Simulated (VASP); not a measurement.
A run of VASP 6.6.1 is set up as follows.

The input INCAR:

```
SYSTEM = SbW3Cl24
  PREC = Accurate
  ENCUT = 520
  EDIFF = 1E-8
  ISMEAR = -1
  SIGMA = 0.01
  LREAL = Auto
  LASPH = .True.
  NELM = 60
  ALGO = Fast
  ISIF = 2
  LWAVE = .False.
  LCHARG = .False.
  GGA = PE
  LEFG = .True.
  NELECT = 216.0
  NBANDS = 128
```

File KPOINTS:

```
Automatic mesh
0
Gamma
  2 2 2
  0 0 0
```

The input POSCAR:

```
SbW3Cl24
1.0
   -6.0880000000     -3.5149084388      5.5600000000
    6.0880000000     -3.5149084388      5.5600000000
    0.0000000000      7.0298168776      5.5600000000
Sb W Cl
1 3 24
Direct
    0.0000000000      0.0000000000      0.0000000000
    0.5000000000      0.5000000000      0.0000000000
    0.5000000000      0.0000000000      0.5000000000
    0.0000000000      0.5000000000      0.5000000000
    0.4325000000      0.5800000000      0.2275000000
    0.9325000000      0.0800000000      0.2275000000
    0.9325000000      0.5800000000      0.7275000000
    0.4325000000      0.0800000000      0.7275000000
    0.2275000000      0.4325000000      0.5800000000
    0.7275000000      0.9325000000      0.5800000000
    0.7275000000      0.4325000000      0.0800000000
    0.2275000000      0.9325000000      0.0800000000
    0.5800000000      0.2275000000      0.4325000000
    0.0800000000      0.7275000000      0.4325000000
    0.0800000000      0.2275000000      0.9325000000
    0.5800000000      0.7275000000      0.9325000000
    0.5675000000      0.4200000000      0.7725000000
    0.0675000000      0.9200000000      0.7725000000
    0.0675000000      0.4200000000      0.2725000000
    0.5675000000      0.9200000000      0.2725000000
    0.7725000000      0.5675000000      0.4200000000
    0.2725000000      0.0675000000      0.4200000000
    0.2725000000      0.5675000000      0.9200000000
    0.7725000000      0.0675000000      0.9200000000
    0.4200000000      0.7725000000      0.5675000000
    0.9200000000      0.2725000000      0.5675000000
    0.9200000000      0.7725000000      0.0675000000
    0.4200000000      0.2725000000      0.0675000000
```

Potentials or basis: VASP PAW PBE potentials, release 64 (Sb, W_sv, Cl).

Run with:

```bash
$ cat potpaw_PBE.64/Sb/POTCAR potpaw_PBE.64/W_sv/POTCAR potpaw_PBE.64/Cl/POTCAR > POTCAR
$ mpirun -np 1 vasp_std > vasp.out
```

Question: What does it give for the band gap on the k mesh?

Answer: 1.18 eV, indirect (least direct gap 1.19 eV).

Question: What does it give for the largest force?

Answer: 3.172 eV/Å.

Electric field gradients, principal values (V/Å²):
```tsv
atom	Vxx	Vyy	Vzz
1 Sb	5.728	5.728	-11.456
2 W	11.961	35.370	-47.331
3 W	11.961	35.370	-47.331
4 W	11.961	35.370	-47.331
5 Cl	-38.534	-44.231	82.765
6 Cl	-101.141	-103.661	204.801
7 Cl	-34.188	-42.141	76.329
8 Cl	-32.484	-45.791	78.275
9 Cl	-38.534	-44.231	82.765
10 Cl	-34.188	-42.141	76.329
11 Cl	-32.484	-45.791	78.275
12 Cl	-101.141	-103.661	204.801
13 Cl	-38.534	-44.231	82.765
14 Cl	-32.484	-45.791	78.275
15 Cl	-101.141	-103.661	204.801
16 Cl	-34.188	-42.141	76.329
17 Cl	-38.534	-44.231	82.765
18 Cl	-101.141	-103.661	204.801
19 Cl	-34.188	-42.141	76.329
20 Cl	-32.484	-45.791	78.275
21 Cl	-38.534	-44.231	82.765
22 Cl	-34.188	-42.141	76.329
23 Cl	-32.484	-45.791	78.275
24 Cl	-101.141	-103.661	204.801
25 Cl	-38.534	-44.231	82.765
26 Cl	-32.484	-45.791	78.275
27 Cl	-101.141	-103.661	204.801
28 Cl	-34.188	-42.141	76.329
```

Caveat: the cell carries a net charge on a neutralising background, which shifts energy and pressure; the cell is charged against a uniform background, so pressure and absolute levels hang on convention; spin-orbit coupling is left out, which moves the levels of the heavy elements. A hybrid or GW would open this gap; PBE tends to underestimate it.

Timing: the VASP run behind this (28 atoms in its input) needed 7.3 min (wall time) on one MPI rank of Intel Xeon 6975P-C (Granite Rapids). The host was shared with other jobs.
